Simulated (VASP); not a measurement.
# What goes wrong when TePt is relaxed with a bad input

Aim: see how common mistakes in a VASP relaxation show up, on TePt. The starting structure is a measured crystal structure from the Crystallography Open Database. The first relaxation on each setting starts from this cell expanded by 3 % in volume.

Main program and level: VASP 6.6.1; Kohn-Sham DFT with plane waves and PAW; PBEsol.

The database entry behind the starting cell differs from later determinations by our own check (c about 0.8 % long), so it need not match the best structure at ambient conditions.

## 1. Starting point

Symmetry: R-3m, No. 166, trigonal system. Conventional cell: a = 3.963 Å, b = 3.963 Å, c = 19.980 Å, α = 90.00°, β = 90.00°, γ = 120.00°. Pt has 3 Te at 2.60 Å and 3 Pt at 2.72 Å nearest. Nearest to Te lie 3 Pt at 2.60 Å. Farther neighbours and most contacts between anions are not listed.

Coordinates:

```cif
data_structure
_symmetry_space_group_name_H-M 'R-3m:H'
_symmetry_Int_Tables_number 166
_cell_length_a 3.9630
_cell_length_b 3.9630
_cell_length_c 19.9800
_cell_angle_alpha 90.000
_cell_angle_beta 90.000
_cell_angle_gamma 120.000
_cell_volume 271.75
loop_
_atom_site_label
_atom_site_type_symbol
_atom_site_symmetry_multiplicity
_atom_site_Wyckoff_symbol
_atom_site_fract_x
_atom_site_fract_y
_atom_site_fract_z
_atom_site_occupancy
Pt1 Pt 6 c 0.66667 0.33333 0.96333 1
Te1 Te 6 c 0.00000 0.00000 0.90200 1
```

## 2. Reference relaxation

This run starts from the cell of an earlier relaxation, which isn't shown; the restart sets up the plane waves anew.

Input file INCAR:

```
SYSTEM = TePt
PREC = Accurate
ENCUT = 450
EDIFF = 1E-06
NELM = 100
ISMEAR = 1
SIGMA = 0.15
LREAL = .FALSE.
ALGO = Normal
GGA = PS
NBANDS = 22
LASPH = .TRUE.
LORBIT = 11
LWAVE = .FALSE.
LCHARG = .FALSE.
KPAR = 16
IBRION = 2
NSW = 50
ISIF = 3
EDIFFG = -0.006
```

Input file POSCAR:

```
TePt
1.0
    1.9783900835      1.1422240473      6.6378552320
   -1.9783900835      1.1422240473      6.6378552320
    0.0000000000     -2.2844480945      6.6378552320
Pt Te
2 2
Direct
    0.6301360531      0.6301360531      0.6301360531
    0.3698639469      0.3698639469      0.3698639469
    0.9015451519      0.9015451519      0.9015451519
    0.0984548481      0.0984548481      0.0984548481
```

Input file KPOINTS:

```
Automatic mesh
0
Gamma
10 10 10
0 0 0
```

Potentials, in the order of the species: Pt and Te (PBE family, release 64).

Started as:

```bash
$ mpirun -np 16 vasp_std
```

What it wrote:

```text
[banner, memory and clock lines left out]
running   16 mpi-ranks, on    1 nodes
 distrk:  each k-point on    1 cores,   16 groups
 distr:  one band on    1 cores,    1 groups

 POSCAR found type information on POSCAR PtTe
 POSCAR found :  2 types and       4 ions
|                                                                             |
|           W    W    AA    RRRRR   N    N  II  N    N   GGGG   !!!           |
|           W    W   A  A   R    R  NN   N  II  NN   N  G    G  !!!           |
|           W    W  A    A  R    R  N N  N  II  N N  N  G       !!!           |
|           W WW W  AAAAAA  RRRRR   N  N N  II  N  N N  G  GGG   !            |
|           WW  WW  A    A  R   R   N   NN  II  N   NN  G    G                |
|           W    W  A    A  R    R  N    N  II  N    N   GGGG   !!!           |
|                                                                             |
|     For optimal performance we recommend to set                             |
|       NCORE = 2 up to number-of-cores-per-socket                            |
|     NCORE specifies how many cores store one orbital (NPAR=cpu/NCORE).      |
|     This setting can greatly improve the performance of VASP for DFT.       |
|     The default, NCORE=1 might be grossly inefficient on modern             |
|     multi-core architectures or massively parallel machines. Do your        |
|     Unfortunately you need to use the default for GW and RPA                |
|     calculations (for HF NCORE is supported but not extensively tested      |
|     yet).                                                                   |
|                                                                             |

|                                                                             |
|               ----> ADVICE to this user running VASP <----                  |
|                                                                             |
|     You enforced a specific xc type in the INCAR file but a different       |
|     [... a line on the potential file left out ...]
|     I HOPE YOU KNOW WHAT YOU ARE DOING!                                     |
|                                                                             |

 LDA part: xc-table for (Slater+PW92), standard interpolation
 POSCAR, INCAR and KPOINTS ok, starting setup
 FFT: planning ... GRIDC
 FFT: planning ... GRID_SOFT
 FFT: planning ... GRID
 WAVECAR not read
 entering main loop
       N       E                     dE             d eps       ncg     rms          rms(c)
DAV:   1     0.152082017027E+03    0.15208E+03   -0.13054E+04  5104   0.115E+03
DAV:   2    -0.161204788583E+02   -0.16820E+03   -0.15669E+03  6094   0.226E+02
DAV:   3    -0.230178205313E+02   -0.68973E+01   -0.67722E+01  6146   0.455E+01
DAV:   4    -0.231176578425E+02   -0.99837E-01   -0.99790E-01  6218   0.612E+00
DAV:   5    -0.231193507454E+02   -0.16929E-02   -0.16927E-02  6202   0.751E-01    0.166E+01
DAV:   6    -0.225225829011E+02    0.59677E+00   -0.19616E+00  5542   0.115E+01    0.945E+00
DAV:   7    -0.224030033428E+02    0.11958E+00   -0.40777E-01  5236   0.558E+00    0.315E+00
DAV:   8    -0.223593916406E+02    0.43612E-01   -0.13090E-01  5530   0.306E+00    0.115E+00
DAV:   9    -0.223588054146E+02    0.58623E-03   -0.13204E-02  5964   0.713E-01    0.459E-01
DAV:  10    -0.223582234183E+02    0.58200E-03   -0.33395E-03  5788   0.399E-01    0.102E-01
DAV:  11    -0.223581884215E+02    0.34997E-04   -0.17610E-04  5928   0.824E-02    0.466E-02
DAV:  12    -0.223581880005E+02    0.42102E-06   -0.18235E-05  6088   0.303E-02    0.368E-02
DAV:  13    -0.223581869824E+02    0.10181E-05   -0.24288E-06  4268   0.122E-02    0.124E-02
DAV:  14    -0.223581865681E+02    0.41430E-06   -0.11986E-06  3140   0.704E-03
   1 F= -.22358187E+02 E0= -.22358102E+02  d E =-.223582E+02
 curvature:   0.00 expect dE= 0.000E+00 dE for cont linesearch  0.000E+00
 trial: gam= 0.00000 g(F)=  0.268E-05 g(S)=  0.115E-05 ort = 0.000E+00 (trialstep = 0.100E+01)
 search vector abs. value=  0.383E-05
 reached required accuracy - stopping structural energy minimisation
```

Elapsed: 57 s, on 16 MPI ranks of Intel Xeon 6975P-C (Granite Rapids), shared host; peak memory 8 GiB; 15 min of CPU time.

The logs omit lines about the potential files and the build; timing stands in the text.

OUTCAR, selected parts (step 2):

```text
ion  position               nearest neighbor table
   1  0.630  0.630  0.630-   3 2.60   3 2.60   3 2.60   2 2.71   2 2.71   2 2.71   4 3.53   4 3.53
                             4 3.53
   2  0.370  0.370  0.370-   4 2.60   4 2.60   4 2.60   1 2.71   1 2.71   1 2.71   3 3.53   3 3.53
                             3 3.53
   3  0.902  0.902  0.902-   1 2.60   1 2.60   1 2.60   2 3.53   2 3.53   2 3.53   4 3.55   4 3.55
                             4 3.55
   4  0.098  0.098  0.098-   2 2.60   2 2.60   2 2.60   1 3.53   1 3.53   1 3.53   3 3.55   3 3.55
                             3 3.55

  LATTYP: Found a trigonal (rhomboedric) cell.
 ALAT       =     7.0199590581
 COS(alpha) =     0.8411509250

 Subroutine GETGRP returns: Found 12 space group operations
 (whereof 12 operations were pure point group operations)

The static configuration has the point symmetry D_3d.

 Found    116 irreducible k-points:

   k-points           NKPTS =    116   k-points in BZ     NKDIM =    116   number of bands    NBANDS=     22

   dimension x,y,z NGX =    50 NGY =   50 NGZ =   50
   dimension x,y,z NGXF=   100 NGYF=  100 NGZF=  100

   ENCUT  =  450.0 eV  33.07 Ry    5.75 a.u.  12.14 12.14 12.14*2*pi/ulx,y,z

   NELECT =      32.0000    total number of electrons

 k-points in reciprocal lattice and weights: Automatic mesh
   0.00000000  0.00000000  0.00000000       0.001
   0.10000000  0.00000000  0.00000000       0.006
   0.20000000  0.00000000  0.00000000       0.006
   0.30000000  0.00000000  0.00000000       0.006
   0.40000000 -0.00000000  0.00000000       0.006
   0.50000000  0.00000000  0.00000000       0.003
   0.10000000  0.10000000  0.00000000       0.006
   0.20000000  0.10000000  0.00000000       0.012
   0.30000000  0.10000000  0.00000000       0.012
[...]
-0.40000000  0.50000000  0.40000000       0.006
   0.50000000  0.50000000  0.50000000       0.001

 average (electrostatic) potential at core
       1 -65.4536       2 -65.4536       3 -86.4023       4 -86.4023

 E-fermi :   8.3819

 k-point     1 :       0.0000    0.0000    0.0000
  band No.  band energies     occupation
    ...
      9       5.3331      2.00000
     10       5.3331      2.00000
     11       6.4469      2.00000
     12       6.4469      2.00000
     13       6.6592      2.00000
     14       9.0305     -0.00000
     15       9.0305     -0.00000
     16       9.2621     -0.00000
     17       9.6039     -0.00000
     18      11.2522     -0.00000
    ...

 k-point     2 :       0.1000    0.0000    0.0000
  band No.  band energies     occupation
    ...
     10       5.1747      2.00000
     11       6.4293      2.00000
     12       6.4624      2.00000
     13       6.7177      2.00000
     14       8.0393      2.00575
     15       8.9758     -0.00000
     16       9.5589     -0.00000
     17      10.2573     -0.00000
     18      10.5119     -0.00000
     19      10.9707     -0.00000
    ...

 k-point     3 :       0.2000    0.0000    0.0000
  band No.  band energies     occupation
    ...
     10       4.8383      2.00000
     11       6.3028      2.00000
     12       6.3816      2.00000
     13       6.6571      2.00000
     14       7.0631      2.00000
     15       8.5795     -0.06858
     16       8.8360     -0.00016
     17       9.7766     -0.00000
     18      10.3528     -0.00000
     19      11.3493     -0.00000
    ...

  Total        0.0063297      0.0063297     -0.0039129      0.0000000     -0.0000000      0.0000000
  in kB        0.1126804      0.1126804     -0.0696578      0.0000000     -0.0000000      0.0000000
  external PRESSURE =       0.0519010 kB  Pullay stress =       0.0000000 kB

  energy-cutoff  :      450.00
  volume of cell :       90.00
      direct lattice vectors                 reciprocal lattice vectors
     1.978390083  1.142224047  6.637855232     0.252730745  0.145914164  0.050217024
    -1.978390083  1.142224047  6.637855232    -0.252730745  0.145914164  0.050217024
     0.000000000 -2.284448095  6.637855232     0.000000000 -0.291828327  0.050217024

 POSITION                                       TOTAL-FORCE (eV/Angst)
 -----------------------------------------------------------------------------------
      0.00000      0.00000     12.54826         0.000000      0.000000      0.004554
      0.00000      0.00000      7.36531         0.000000     -0.000000     -0.004554
      0.00000      0.00000     17.95298         0.000000     -0.000000     -0.002649
      0.00000      0.00000      1.96059         0.000000      0.000000      0.002649
 -----------------------------------------------------------------------------------
    total drift:                               -0.000000      0.000000     -0.000000

  FREE ENERGIE OF THE ION-ELECTRON SYSTEM (eV)
  ---------------------------------------------------
  free  energy   TOTEN  =       -22.3581865681 eV

  energy  without entropy=      -22.3579336407  energy(sigma->0) =      -22.35810226

 reached required accuracy - stopping structural energy minimisation

 total charge
# of ion       s       p       d       tot
------------------------------------------
    1        0.685   0.595   8.138   9.417
    2        0.685   0.595   8.138   9.417
    3        1.393   1.844   0.090   3.327
    4        1.393   1.844   0.090   3.327
--------------------------------------------------
tot          4.155   4.877  16.457  25.488

[... 3 further parts left out ...]
```

CONTCAR:

```
TePt
   1.00000000000000
     1.9783900834999999    1.1422240473000000    6.6378552319999997
    -1.9783900834999999    1.1422240473000000    6.6378552319999997
     0.0000000000000000   -2.2844480945000001    6.6378552319999997
  Pt              Te
     2     2
Direct
     0.6301360531000029    0.6301360531000029    0.6301360531000029
     0.3698639468999971    0.3698639468999971    0.3698639468999971
     0.9015451519000024    0.9015451519000024    0.9015451519000024
     0.0984548480999976    0.0984548480999976    0.0984548480999976
```

The PAW data sets were made with PBE, which is usual practice but a small mismatch for other functionals. The run keeps the 12 symmetry operations of its start, so it cannot find a distortion of lower symmetry.

The reference relaxation ends at 22.500 Å³ an atom.

## 3. Relaxation with only the volume free (ISIF = 7)

A slip made on purpose: only the volume free (ISIF = 7). Against step 2 the input has ISIF = 7 (also changed: NELM).

Edit INCAR of step 2 so:

```diff
@@ -4,3 +4,3 @@
 EDIFF = 1E-06
-NELM = 100
+NELM = 60
 ISMEAR = 1
@@ -18,3 +18,3 @@
 NSW = 50
-ISIF = 3
+ISIF = 7
 EDIFFG = -0.006
```

Input file POSCAR:

```
TePt
1.0
    2.0011200879      1.1553472214      6.7259448828
   -2.0011200879      1.1553472214      6.7259448828
    0.0000000000     -2.3106944428      6.7259448828
Pt Te
2 2
Direct
    0.6300000000      0.6300000000      0.6300000000
    0.3700000000      0.3700000000      0.3700000000
    0.9020000000      0.9020000000      0.9020000000
    0.0980000000      0.0980000000      0.0980000000
```

KPOINTS is that of step 2.

Started as:

```bash
$ mpirun -np 16 vasp_std
```

What it wrote:

```text
[banner, memory and clock lines left out]
running   16 mpi-ranks, on    1 nodes
[...]
[... a notice as in an earlier step ...]

 [... a notice as in an earlier step ...]

 LDA part: xc-table for (Slater+PW92), standard interpolation
 POSCAR, INCAR and KPOINTS ok, starting setup
[...]
entering main loop
       N       E                     dE             d eps       ncg     rms          rms(c)
DAV:   1     0.151254070246E+03    0.15125E+03   -0.12961E+04  5104   0.114E+03
DAV:   2    -0.161327843712E+02   -0.16739E+03   -0.15597E+03  6188   0.223E+02
DAV:   3    -0.229795372157E+02   -0.68468E+01   -0.67230E+01  6234   0.452E+01
DAV:   4    -0.230800537089E+02   -0.10052E+00   -0.10045E+00  6254   0.607E+00
[...]
DAV:  11    -0.223186125952E+02    0.41070E-04   -0.20533E-04  5892   0.874E-02    0.424E-02
DAV:  12    -0.223186145939E+02   -0.19987E-05   -0.17348E-05  6104   0.272E-02    0.335E-02
DAV:  13    -0.223186141716E+02    0.42231E-06   -0.16447E-06  3942   0.102E-02
   1 F= -.22318614E+02 E0= -.22318756E+02  d E =-.223186E+02
[... from here on, the cycles between the ionic steps are left out ...]
   2 F= -.22249988E+02 E0= -.22249648E+02  d E =0.686266E-01
   5 F= -.22357551E+02 E0= -.22357495E+02  d E =0.277859E-05
   9 F= -.22357555E+02 E0= -.22357498E+02  d E =-.176054E-05
  13 F= -.22357555E+02 E0= -.22357498E+02  d E =0.224977E-07
  17 F= -.22357555E+02 E0= -.22357498E+02  d E =0.187674E-08
  21 F= -.22357555E+02 E0= -.22357498E+02  d E =0.351065E-08
  25 F= -.22357555E+02 E0= -.22357498E+02  d E =0.134378E-08
  29 F= -.22357555E+02 E0= -.22357498E+02  d E =0.885393E-09
  33 F= -.22357555E+02 E0= -.22357498E+02  d E =0.231876E-08
  37 F= -.22357555E+02 E0= -.22357498E+02  d E =-.185128E-08
  41 F= -.22357555E+02 E0= -.22357498E+02  d E =-.275577E-08
  45 F= -.22357555E+02 E0= -.22357498E+02  d E =0.633008E-09
  49 F= -.22357555E+02 E0= -.22357498E+02  d E =0.146429E-08
  50 F= -.22357555E+02 E0= -.22357498E+02  d E =0.202817E-09
[...]
```

It took 6.3 min on 16 MPI ranks; peak memory 9.2 GiB.

OUTCAR, selected parts (step 3):

```text
  Total        0.0080486      0.0080486     -0.0161025      0.0000000     -0.0000000      0.0000000
  in kB        0.1428149      0.1428149     -0.2857231      0.0000000     -0.0000000      0.0000000
  external PRESSURE =      -0.0000311 kB  Pullay stress =       0.0000000 kB

 POSITION                                       TOTAL-FORCE (eV/Angst)
 -----------------------------------------------------------------------------------
      0.00000      0.00000     12.57394         0.000000     -0.000000      0.087121
      0.00000      0.00000      7.38470         0.000000     -0.000000     -0.087121
      0.00000      0.00000     18.00270         0.000000      0.000000     -0.070000
      0.00000      0.00000      1.95595         0.000000     -0.000000      0.070000
 -----------------------------------------------------------------------------------
    total drift:                               -0.000000     -0.000000      0.000000

  FREE ENERGIE OF THE ION-ELECTRON SYSTEM (eV)
  ---------------------------------------------------
  free  energy   TOTEN  =       -22.3575550784 eV

  energy  without entropy=      -22.3573835143  energy(sigma->0) =      -22.35749789

[... 1 part as in an earlier step ...]

[... 2 further parts left out ...]
[key lines of the parts left out:]
E-fermi :   8.3413
```

Logs of long relaxations may skip ionic steps without a mark.

With only the volume free, forces and the rest of the stress can never meet EDIFFG, so the run used up its 50 ionic steps.

## 4. Relaxation with a cutoff far too low

A slip made on purpose: a cutoff far too low. Against step 2 the input has PREC = Normal and ENCUT = 130 (also changed: NELM).

Edit INCAR of step 3 so:

```diff
@@ -1,4 +1,4 @@
 SYSTEM = TePt
-PREC = Accurate
-ENCUT = 450
+PREC = Normal
+ENCUT = 130
 EDIFF = 1E-06
@@ -18,3 +18,3 @@
 NSW = 50
-ISIF = 7
+ISIF = 3
 EDIFFG = -0.006
```

POSCAR is that of step 3.

KPOINTS is that of step 3.

Started as:

```bash
$ mpirun -np 16 vasp_std
```

What it wrote:

```text
[... set-up lines as in an earlier step ...]
 entering main loop
       N       E                     dE             d eps       ncg     rms          rms(c)
DAV:   1     0.441551640038E+02    0.44155E+02   -0.60026E+03  5628   0.405E+02
DAV:   2    -0.230415194615E+02   -0.67197E+02   -0.63142E+02  6662   0.115E+02
DAV:   3    -0.250935550039E+02   -0.20520E+01   -0.20346E+01  6096   0.205E+01
DAV:   4    -0.251126938315E+02   -0.19139E-01   -0.19130E-01  5834   0.202E+00
[...]
DAV:  12    -0.192562779444E+02    0.23673E-04   -0.36497E-05  6038   0.392E-02    0.848E-02
DAV:  13    -0.192562758615E+02    0.20829E-05   -0.17330E-05  5802   0.255E-02    0.106E-02
DAV:  14    -0.192562758735E+02   -0.12031E-07   -0.10259E-06  3458   0.473E-03
   1 F= -.19256276E+02 E0= -.19256696E+02  d E =-.192563E+02
[...]
-----------------------------------------------------------------------------
|                                                                             |
|     EEEEEEE  RRRRRR   RRRRRR   OOOOOOO  RRRRRR      ###     ###     ###     |
[...]
|     - Please check whether the atoms are too close to each other.           |
|     - Decreasing POTIM might help during relaxations or MDs.                |
|     - Deleting CHGCAR or WAVECAR if incompatible with the structure.        |
|     - Try calculating without symmetrizing (ISYM = 0 or ISYM = -1).         |
|     - As last resort: using a different PAW for some of the atoms.          |
|                                                                             |
|       ---->  I REFUSE TO CONTINUE WITH THIS SICK JOB ... BYE!!! <----       |
|                                                                             |
 -----------------------------------------------------------------------------

Abort(1) on node <host> (rank 1 in comm 0): application called MPI_Abort(MPI_COMM_WORLD, 1) - process 1
Abort(1) on node <host> (rank 7 in comm 0): application called MPI_Abort(MPI_COMM_WORLD, 1) - process 7
Abort(1) on node <host> (rank 14 in comm 0): application called MPI_Abort(MPI_COMM_WORLD, 1) - process 14
Abort(1) on node <host> (rank 15 in comm 0): application called MPI_Abort(MPI_COMM_WORLD, 1) - process 15
Abort(1) on node <host> (rank 6 in comm 0): application called MPI_Abort(MPI_COMM_WORLD, 1) - process 6
Abort(1) on node <host> (rank 8 in comm 0): application called MPI_Abort(MPI_COMM_WORLD, 1) - process 8
```

Wall time 33 s (16 MPI ranks).

VASP stopped with this message: “Orbital orthonormalization failed in the inversion of matrix LAPACK: Routine ZPOTRF failed! kpoint: 1 spin: 1”.

(Continued in part 2 of 2.)

[Lines on the potential files, build, host, timing and source positions are cut from VASP's logs without a mark.]

[Logs are printed without paths, hosts, clocks, repeated set-up lines and the standing remarks that a program may print on its own settings, such as how far it seeks lower states.]

[Hosts, paths, dates, database ids (printed as entryN), source tags and the programs' standing remarks are cut or masked in the printed files.]
